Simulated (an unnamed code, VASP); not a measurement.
# Cross-check of GaAs between VASP and the unnamed code

Wanted: the spread between two codes on one cell, functional and k mesh. The cell is taken from a series of VASP runs on this material, whose earlier steps may have relaxed, scaled or displaced it; both programs get it as it stands.

Main program and level: unnamed code; plane waves, with VASP 6.6.1 beside it; relaxation of cell and atoms at PBEsol and zone-centre phonons at r2SCAN.

**1. The starting structure**

It takes space group F-43m (No. 216, cubic). Conventional cell: a = 5.654 Å, b = 5.654 Å, c = 5.654 Å, α = 90.00°, β = 90.00°, γ = 90.00°. Nearest to As lie 4 Ga at 2.45 Å. Nearest to Ga lie 4 As at 2.45 Å. Farther neighbours are not listed.

**2. The unnamed code: relaxation of cell and atoms, PBEsol**

The unnamed code runs on its default PAW (the set named soft_2) files.

The relaxed volume is the usual yardstick between codes: its relative difference is about their pressure difference at one cell divided by the bulk modulus.

File input.yaml:

```yaml
crystal:
  lattice:
    - [0.0, 2.82685, 2.82685]
    - [2.82685, 0.0, 2.82685]
    - [2.82685, 2.82685, 0.0]
  atoms:
    - { symbol: As, position: [0.75, 0.75, 0.75] }
    - { symbol: Ga, position: [0.0, 0.0, 0.0] }
hamiltonian:
  xc: pbesol
  pseudopotentials: { kind: paw }
kpoints:
  mp_grid: { grid: [10, 10, 10] }
scf:
  occupations: { method: gaussian, width: 0.03 }
relax:
  f_tol: 0.01
  max_steps: 60
  cell: { stress_tol: 0.05 }
output:
  forces: true
  stress: true
  write_density: true
  write_potential: true
  elf: true
  volumetric_format: npy
```

Command:

```console
> dft run input.yaml --threads 4 --pin off --max-ram 9216MiB --backend cpu --events-out ev --progress --plain --runs-dir out
```

Numbers of over 12 decimals in the logs are rounded to 6 here.

What it wrote:

```text
Engine: dft, aarch64-unknown-linux-gnu
Pseudopotentials: kind: paw
Pseudopotential: As, paw, valence charge 15, recommended cutoff 420 eV (normal), As.paw
Pseudopotential: Ga, paw, valence charge 13, recommended cutoff 420 eV (normal), Ga.paw
Functional definition: PBEsol
  exchange = pbesol_x
  correlation = pbesol_c
Crystal: 2 atoms, lattice volume = 45.179 Å³
Basis set: ecut = 420 eV, 893 PW (Γ), exchange–correlation on 54×54×54 points (8 copies of the dense FFT grid, shifted against one another)
Bands: 18, of which v1, the nominal top of the filled ones, is band 14 counted from 1 (13 counted from 0)
Symmetry: 24 space group operations
Space group: F-43m (ITA 216), of the structure as read, at distance tolerance 3.6e-5 Å
k-points: 47 of 1000 (time reversal used)
Non-local potential: As, projectors of the file, l = 0: 2, l = 1: 2, l = 2: 3, l = 3: 1
Non-local potential: Ga, projectors of the file, l = 0: 2, l = 1: 2, l = 2: 3, l = 3: 1
PAW form: soft (Blöchl's): semilocal exchange-correlation on the pseudo side does not see the compensation charge
PAW frozen core: As, regenerated for the run's functional, and the local potential with it (the file was generated under x = pbe(κ = 0.804, μ = 0.219515), c = pbe(β = 0.066725))
PAW frozen core: Ga, regenerated for the run's functional, and the local potential with it (the file was generated under x = pbe(κ = 0.804, μ = 0.219515), c = pbe(β = 0.066725))
PAW one-centre angular grid: As, 590 points (default); XC on 64 Gauss nodes
PAW one-centre angular grid: Ga, 590 points (default); XC on 64 Gauss nodes
Initial density: superposition of atomic densities (neutral atoms: chi_scale 0, normalization atom), corrected by the library's trained network
Initial wavefunctions: pseudopotential atomic-orbital guess
Functional: x = pbesol(κ = 0.804, μ = 0.123457), c = pbesol(β = 0.046)
SCF iter   1: F=—  HF=-8556.861959 eV  |F-HF|=—  |Δ(HF+E_count)|=         —  Δρ=3.36e-3  dr2=8.16e-3  ethr=1.77e-3  ⟨swp⟩=6.0  Hψ=4026  notcnv=0
preconditioner: auto → none  [insulator: Δε(μ)=0.429 eV  Ē_g=15.399 eV  σ=0.030 eV  W_gap=1.00  n_scr=14 (ndim 8)  ℏωp=23.4 eV  f_vac=0.086  D(μ)=0.00/eV (n_scr^D=0)  ε∞_Penn≈3.3]
SCF iter   2: F=—  HF=-8556.858800 eV  |F-HF|=—  |Δ(HF+E_count)|=   3.16e-3  Δρ=1.19e-3  dr2=5.92e-4  ethr=2.92e-5  ⟨swp⟩=2.2  Hψ=1673  notcnv=0
SCF iter   3: F=—  HF=-8556.858832 eV  |F-HF|=—  |Δ(HF+E_count)|=   3.19e-5  Δρ=4.42e-4  dr2=9.12e-5  ethr=2.12e-6  ⟨swp⟩=2.0  Hψ=1269  notcnv=0
SCF iter   4: F=—  HF=-8556.858833 eV  |F-HF|=—  |Δ(HF+E_count)|=   1.57e-6  Δρ=2.14e-4  dr2=1.27e-5  ethr=3.26e-7  ⟨swp⟩=2.0  Hψ=1269  notcnv=0
SCF iter   5: F=—  HF=-8556.858839 eV  |F-HF|=—  |Δ(HF+E_count)|=   5.69e-6  Δρ=3.82e-5  dr2=3.68e-7  ethr=4.53e-8  ⟨swp⟩=2.0  Hψ=1269  notcnv=0
SCF iter   6: F=-8556.858839 eV  HF=-8556.858839 eV  |F-HF|=4.06e-10  |Δ(HF+E_count)|=   3.55e-7  Δρ=3.38e-6  dr2=3.64e-9  ethr=3.57e-10  ⟨swp⟩=7.9  Hψ=4639  notcnv=0
SCF 1 converged in 6 iterations: F = -8556.858839 eV  dr2 = 3.64e-9
  greatest PAW one-centre occupation: 0.999 electrons in one spin orbital (limit 2), on the As atom at site 0 (counted from 0), in its partial waves of l = 2
relax step   1: F+E_penalty+E_count = -8556.85883921 eV  Δ(F+E_penalty+E_count) = +0.000e0 eV  max|allowed force component| = 1.203e-16 eV/Å  Δτ_max = 0.0000 Å  P = +0.198 GPa  Ω = 45.179 Å³  (6 SCF iters, dr2 threshold 1.00e-7 eV, accepted)
[...]
relax step   2: F+E_penalty+E_count = -8556.85889594 eV  Δ(F+E_penalty+E_count) = -5.673e-5 eV  max|allowed force component| = 2.486e-17 eV/Å  Δτ_max = 0.0000 Å  P = +0.036 GPa  Ω = 45.284 Å³  energy of the carried Pulay correction = -1.969e-5 eV  (3 SCF iters, dr2 threshold 9.79e-8 eV, accepted)
[...]
relax step   3: F+E_penalty+E_count = -8556.85891980 eV  Δ(F+E_penalty+E_count) = -2.386e-5 eV  max|allowed force component| = 2.125e-17 eV/Å  Δτ_max = 0.0000 Å  P = +0.035 GPa  Ω = 45.284 Å³  stress off target by 3.55e-2 GPa  SCF on the basis re-selected at this cell (its energy is not comparable with the rows above)  (5 SCF iters)
basis re-selected at this cell: Δ(F+E_penalty+E_count) = -2.386e-5 eV, ΔP = -0.000 GPa vs the last step (what re-selecting the basis moved, of the pressure what is left beyond the Pulay correction that the steps carried, after the strain that the cell walked since its last selection, with what the two solves' SCF thresholds leave and, on support functions, any second-order correction that the steps lacked; it is no m [...]
SCF converged after 5 iterations
Free energy (F): -8556.858920 eV
Harris-Foulkes:  -8556.858920 eV  (|F-HF|=0.00e0)
Internal energy: -8556.858920 eV  (E = F + TS)
E sigma→0 (E₀):  -8556.858920 eV
Fermi energy:    8.231537 eV
--- Per-component energies (eV) ---
  E_band       = -316.998722
  E_kinetic    = 219.358206
  E_local      = -3922.207042  (includes V_loc(G=0)·N_el)
  E_nonlocal   = -242.303481
  E_hartree    = 1973.057520
  E_xc         = -147.230679
  E_vxc        = -137.414973  (∫ρ·V_xc dr)
  E_paw        = -3742.722452  (= ΣΔE_a)
  E_vpaw       = -180.546439  (= ΣTr[D̂ρ^β])
  E_aug_tail   = -0.000137  (compensation charges beyond the density's cutoff)
  E_ewald      = -2696.640261
  E_core_change = 1.829407  (= ΣΔE_core)
  E_smearing   = -0.000000  (= −TS)
  E_closure    = 0.000000  (closes the sum)
  Σ components = -8556.858920   (vs F -8556.858920, Δ=0.00e0)
--- Forces (eV/Å), atoms counted from 1 ---
  atom   1  As     0.00000000    -0.00000000    -0.00000000
  atom   2  Ga    -0.00000000    -0.00000000     0.00000000
  max |Σ_I F_I| component: 4.54e-17 eV/Å
--- Stress (GPa, compression-positive) ---
        0.035492      -0.000000      -0.000000
       -0.000000       0.035492       0.000000
       -0.000000       0.000000       0.035492
  P = ⅓ Tr σ = 0.0355 GPa (0.355 kbar)
--- Band table (eV; the first three rows and the last of 47) ---
  k-point 0: bands = [... 10 lower, -4.7177, 8.0180, 8.0180, 8.0180, 8.4428, 11.7183, 11.7183, 11.7183]
  k-point 1: bands = [... 10 lower, -4.6001, 6.4783, 7.8587, 7.8587, 9.4319, 11.9522, 11.9543, 11.9543]
  k-point 2: bands = [... 10 lower, -4.2623, 4.6967, 7.5156, 7.5156, 9.5327, 12.4135, 12.4135, 13.0982]
  k-point 46: bands = [... 10 lower, -2.1641, 1.3612, 4.5342, 4.7069, 11.8484, 12.0074, 14.2495, 14.6371]
--- Relaxed structure (2 steps of the walk, 2 accepted, 1 SCFs on fresh bases) ---
  F+E_penalty+E_count = -8556.85891980 eV   max|allowed force component| = 2.125e-17 eV/Å   (the final SCF, on the basis selected at the relaxed cell)
  cell:  # Å, volume = 45.2842 Å³
    - [0, 2.829038, 2.829038]
    - [2.829038, 0, 2.829038]
    - [2.829038, 2.829038, 0]
  atoms:
    - { symbol: As, position: [0.75, 0.75, 0.75] }
    - { symbol: Ga, position: [0, 0, 0] }
```

Elapsed: 2.3 s, on 4 threads of Arm Neoverse V2, shared host; peak memory 0.39 GiB; 8.3 s of CPU time.

**3. VASP: relaxation of cell and atoms, PBEsol**

The same cell, functional, mesh and smearing now go to VASP, with its own data sets and cutoff.

Lines of VASP's logs that name or quote its potential files are left out.

File INCAR:

```
SYSTEM = GaAs
PREC = Accurate
ENCUT = 450
EDIFF = 1E-07
NELM = 100
ISMEAR = 0
SIGMA = 0.03
LREAL = .FALSE.
ALGO = Normal
GGA = PS
NBANDS = 15
LORBIT = 11
LWAVE = .FALSE.
LCHARG = .FALSE.
KPAR = 4
IBRION = 2
NSW = 50
ISIF = 3
EDIFFG = -0.002
```

File POSCAR:

```
GaAs
1.0
    0.0000000000      2.8268500000      2.8268500000
    2.8268500000      0.0000000000      2.8268500000
    2.8268500000      2.8268500000      0.0000000000
As Ga
1 1
Direct
    0.7500000000      0.7500000000      0.7500000000
    0.0000000000      0.0000000000      0.0000000000
```

File KPOINTS:

```
Automatic mesh
0
Gamma
10 10 10
0 0 0
```

Potentials, in the order of the species: As and Ga_d (PBE family, release 64).

Command:

```console
> mpirun -np 4 vasp_std
```

What it wrote:

```text
[banner, memory and clock lines left out]
running    4 mpi-ranks, on    1 nodes
 distrk:  each k-point on    1 cores,    4 groups
 distr:  one band on    1 cores,    1 groups

 POSCAR found type information on POSCAR AsGa
 POSCAR found :  2 types and       2 ions
|                                                                             |
|               ----> ADVICE to this user running VASP <----                  |
|                                                                             |
|     You enforced a specific xc type in the INCAR file but a different       |
|     [... a line on the potential file left out ...]
|     I HOPE YOU KNOW WHAT YOU ARE DOING!                                     |
|                                                                             |

 LDA part: xc-table for (Slater+PW92), standard interpolation
 POSCAR, INCAR and KPOINTS ok, starting setup
 FFT: planning ... GRIDC
 FFT: planning ... GRID_SOFT
 FFT: planning ... GRID
 WAVECAR not read
 entering main loop
       N       E                     dE             d eps       ncg     rms          rms(c)
DAV:   1     0.767404449505E+02    0.76740E+02   -0.84655E+03  1466   0.150E+03
DAV:   2    -0.325421620421E+01   -0.79995E+02   -0.76701E+02  1543   0.295E+02
DAV:   3    -0.920128254865E+01   -0.59471E+01   -0.59241E+01  1739   0.660E+01
DAV:   4    -0.928868933387E+01   -0.87407E-01   -0.87393E-01  1582   0.884E+00
DAV:   5    -0.928998784849E+01   -0.12985E-02   -0.12985E-02  1880   0.970E-01    0.294E+00
DAV:   6    -0.912333984585E+01    0.16665E+00   -0.23802E-01  2120   0.973E+00    0.173E+00
DAV:   7    -0.909168126689E+01    0.31659E-01   -0.60565E-02  2174   0.215E+00    0.538E-01
DAV:   8    -0.908984161849E+01    0.18396E-02   -0.93310E-03  1690   0.116E+00    0.102E-01
DAV:   9    -0.909000148393E+01   -0.15987E-03   -0.70035E-04  1783   0.343E-01    0.426E-02
DAV:  10    -0.909003162769E+01   -0.30144E-04   -0.52221E-05  2069   0.731E-02    0.228E-02
DAV:  11    -0.909005195730E+01   -0.20330E-04   -0.24122E-05  1578   0.514E-02    0.238E-03
DAV:  12    -0.909005199975E+01   -0.42447E-07   -0.83476E-07  1800   0.144E-02
   1 F= -.90900520E+01 E0= -.90900520E+01  d E =-.909005E+01
 curvature:   0.00 expect dE= 0.000E+00 dE for cont linesearch  0.000E+00
 trial: gam= 0.00000 g(F)=  0.644E-47 g(S)=  0.404E-03 ort = 0.000E+00 (trialstep = 0.100E+01)
 search vector abs. value=  0.404E-03
 bond charge predicted
       N       E                     dE             d eps       ncg     rms          rms(c)
DAV:   1    -0.909467439958E+01   -0.46224E-02   -0.55793E-02  1788   0.440E+00    0.385E-01
DAV:   2    -0.909115754299E+01    0.35169E-02   -0.57679E-03  1760   0.164E+00    0.176E-01
DAV:   3    -0.909026980636E+01    0.88774E-03   -0.95536E-04  1830   0.586E-01    0.386E-02
DAV:   4    -0.909018750349E+01    0.82303E-04   -0.94490E-05  1648   0.131E-01    0.134E-02
DAV:   5    -0.909017481277E+01    0.12691E-04   -0.71576E-06  1768   0.357E-02    0.286E-03
DAV:   6    -0.909017465581E+01    0.15696E-06   -0.46511E-07  1751   0.892E-03    0.171E-03
DAV:   7    -0.909017469160E+01   -0.35784E-07   -0.79866E-08  1013   0.512E-03
   2 F= -.90901747E+01 E0= -.90901747E+01  d E =-.122692E-03
 trial-energy change:   -0.000123  1 .order   -0.000125   -0.000404    0.000153
 step:   0.7191(harm=  0.7249)  dis= 0.00000  next Energy=    -9.090196 (dE=-0.144E-03)
 bond charge predicted
       N       E                     dE             d eps       ncg     rms          rms(c)
DAV:   1    -0.909055300666E+01   -0.37835E-03   -0.43816E-03  1788   0.122E+00    0.109E-01
DAV:   2    -0.909027438500E+01    0.27862E-03   -0.46182E-04  1760   0.476E-01    0.494E-02
DAV:   3    -0.909020578338E+01    0.68602E-04   -0.72896E-05  1830   0.162E-01    0.111E-02
DAV:   4    -0.909019966557E+01    0.61178E-05   -0.72988E-06  1598   0.355E-02    0.377E-03
DAV:   5    -0.909019885966E+01    0.80590E-06   -0.56794E-07  1704   0.101E-02    0.786E-04
DAV:   6    -0.909019885756E+01    0.21037E-08   -0.28928E-08   845   0.221E-03
   3 F= -.90901989E+01 E0= -.90901989E+01  d E =-.146858E-03
 curvature:  -0.36 expect dE=-0.178E-06 dE for cont linesearch -0.178E-06
 trial: gam=-0.03369 g(F)=  0.119E-46 g(S)=  0.492E-06 ort = 0.141E-04 (trialstep = 0.944E+00)
 search vector abs. value=  0.700E-09
 reached required accuracy - stopping structural energy minimisation
```

Parts of OUTCAR (step 3):

```text
ion  position               nearest neighbor table
   1  0.750  0.750  0.750-   2 2.45   2 2.45   2 2.45   2 2.45
   2  0.000  0.000  0.000-   1 2.45   1 2.45   1 2.45   1 2.45

  LATTYP: Found a face centered cubic cell.
 ALAT       =     5.6537000000

 Subroutine GETGRP returns: Found 24 space group operations
 (whereof 24 operations were pure point group operations)

The static configuration has the point symmetry T_d .

 Found     47 irreducible k-points:

   k-points           NKPTS =     47   k-points in BZ     NKDIM =     47   number of bands    NBANDS=     15

   dimension x,y,z NGX =    28 NGY =   28 NGZ =   28
   dimension x,y,z NGXF=    56 NGYF=   56 NGZF=   56

   ENCUT  =  450.0 eV  33.07 Ry    5.75 a.u.   6.91  6.91  6.91*2*pi/ulx,y,z

   NELECT =      18.0000    total number of electrons

 k-points in reciprocal lattice and weights: Automatic mesh
   0.00000000  0.00000000  0.00000000       0.001
   0.10000000  0.00000000  0.00000000       0.008
   0.20000000  0.00000000  0.00000000       0.008
   0.30000000  0.00000000  0.00000000       0.008
   0.40000000  0.00000000  0.00000000       0.008
   0.50000000  0.00000000  0.00000000       0.004
   0.10000000  0.10000000  0.00000000       0.006
   0.20000000  0.10000000  0.00000000       0.024
   0.30000000  0.10000000  0.00000000       0.024
[...]
-0.30000000  0.40000000  0.20000000       0.024
  -0.30000000  0.50000000  0.20000000       0.012

 average (electrostatic) potential at core
       1 -50.2491       2 -66.2572

 E-fermi :   3.9615

 k-point     1 :       0.0000    0.0000    0.0000
  band No.  band energies     occupation
    ...
      5     -10.9206      2.00000
      6      -8.9575      2.00000
      7       3.7674      2.00000
      8       3.7674      2.00000
      9       3.7674      2.00000
     10       4.1938      0.00000
     11       7.4560      0.00000
     12       7.4560      0.00000
     13       7.4560      0.00000
     14      11.1457      0.00000
    ...

 k-point     2 :       0.1000    0.0000    0.0000
  band No.  band energies     occupation
    ...
      5     -10.9208      2.00000
      6      -8.8399      2.00000
      7       2.2279      2.00000
      8       3.6078      2.00000
      9       3.6078      2.00000
     10       5.1806      0.00000
     11       7.6920      0.00000
     12       7.6920      0.00000
     13       7.6922      0.00000
     14      11.8085      0.00000
    ...

 k-point     3 :       0.2000    0.0000    0.0000
  band No.  band energies     occupation
    ...
      5     -10.9207      2.00000
      6      -8.5022      2.00000
      7       0.4457      2.00000
      8       3.2643      2.00000
      9       3.2643      2.00000
     10       5.2780      0.00000
     11       8.1513      0.00000
     12       8.1513      0.00000
     13       8.8418      0.00000
     14      12.6616      0.00000
    ...

  Total        0.0026084      0.0026084      0.0026084      0.0000000      0.0000000      0.0000000
  in kB        0.0921427      0.0921427      0.0921427      0.0000000      0.0000000      0.0000000
  external PRESSURE =       0.0921427 kB  Pullay stress =       0.0000000 kB

  energy-cutoff  :      450.00
  volume of cell :       45.36
      direct lattice vectors                 reciprocal lattice vectors
     0.000000000  2.830513917  2.830513917    -0.176646367  0.176646367  0.176646367
     2.830513917  0.000000000  2.830513917     0.176646367 -0.176646367  0.176646367
     2.830513917  2.830513917 -0.000000000     0.176646367  0.176646367 -0.176646367

 POSITION                                       TOTAL-FORCE (eV/Angst)
 -----------------------------------------------------------------------------------
      4.24577      4.24577      4.24577        -0.000000     -0.000000     -0.000000
      0.00000      0.00000      0.00000         0.000000      0.000000      0.000000
 -----------------------------------------------------------------------------------
    total drift:                               -0.000001     -0.000001     -0.000000

  FREE ENERGIE OF THE ION-ELECTRON SYSTEM (eV)
  ---------------------------------------------------
  free  energy   TOTEN  =        -9.0901988576 eV

  energy  without entropy=       -9.0901988576  energy(sigma->0) =       -9.09019886

 reached required accuracy - stopping structural energy minimisation

 total charge
# of ion       s       p       d       tot
------------------------------------------
    1        1.213   1.587   0.031   2.831
    2        0.884   0.799   9.994  11.677
--------------------------------------------------
tot          2.097   2.386  10.025  14.507

[... 3 further parts left out ...]
```

CONTCAR:

```
GaAs
   1.00000000000000
     0.0000000000000000    2.8305139168717202    2.8305139168717202
     2.8305139168717202    0.0000000000000000    2.8305139168717202
     2.8305139168717202    2.8305139168717202   -0.0000000000000000
  As              Ga
     1     1
Direct
     0.7500000000000000    0.7500000000000000    0.7500000000000000
     0.0000000000000000    0.0000000000000000    0.0000000000000000
```

**4. Side by side**

Known differences besides the potentials themselves: both relaxations stop at a tolerance, which leaves soft axes loose, and VASP keeps its plane-wave basis; the data sets hold 28 valence electrons in the unnamed code (default PAW (the set named soft_2) files) and 18 in VASP; the cutoff is 420 eV in the unnamed code and 450 eV in VASP; the unnamed code makes its cores anew for this functional, VASP keeps those of its PBE data sets; VASP leaves aspherical gradient terms in its spheres out (LASPH is not set), the unnamed code keeps them; the unnamed code adds a Pulay correction to the stress that steers its cell, VASP none. Total energies have different zeros and are not compared.

Both answers:

| quantity | unnamed code | VASP | difference |
| --- | --- | --- | --- |
| volume (Å³) | 45.28 | 45.36 | -0.16 % |
| edge a after relaxation, in the typed setting (Å) | 4.001 | 4.003 | -0.05 % |

The walks stopped with 0.04 GPa left in the unnamed code and 0.01 GPa in VASP; each walk ends within a tolerance, so the volume difference is uncertain by about these residues over the bulk modulus, most in soft cells.

(Part 1 of 2 ends here.)

[Lines on the potential files, build, host, timing and source positions are cut from VASP's logs without a mark.]

[Logs are printed without paths, hosts, clocks, repeated set-up lines and the standing remarks that a program may print on its own settings, such as how far it seeks lower states.]

[Hosts, paths, dates, database ids (printed as entryN), source tags and the programs' standing remarks are cut or masked in the printed files.]
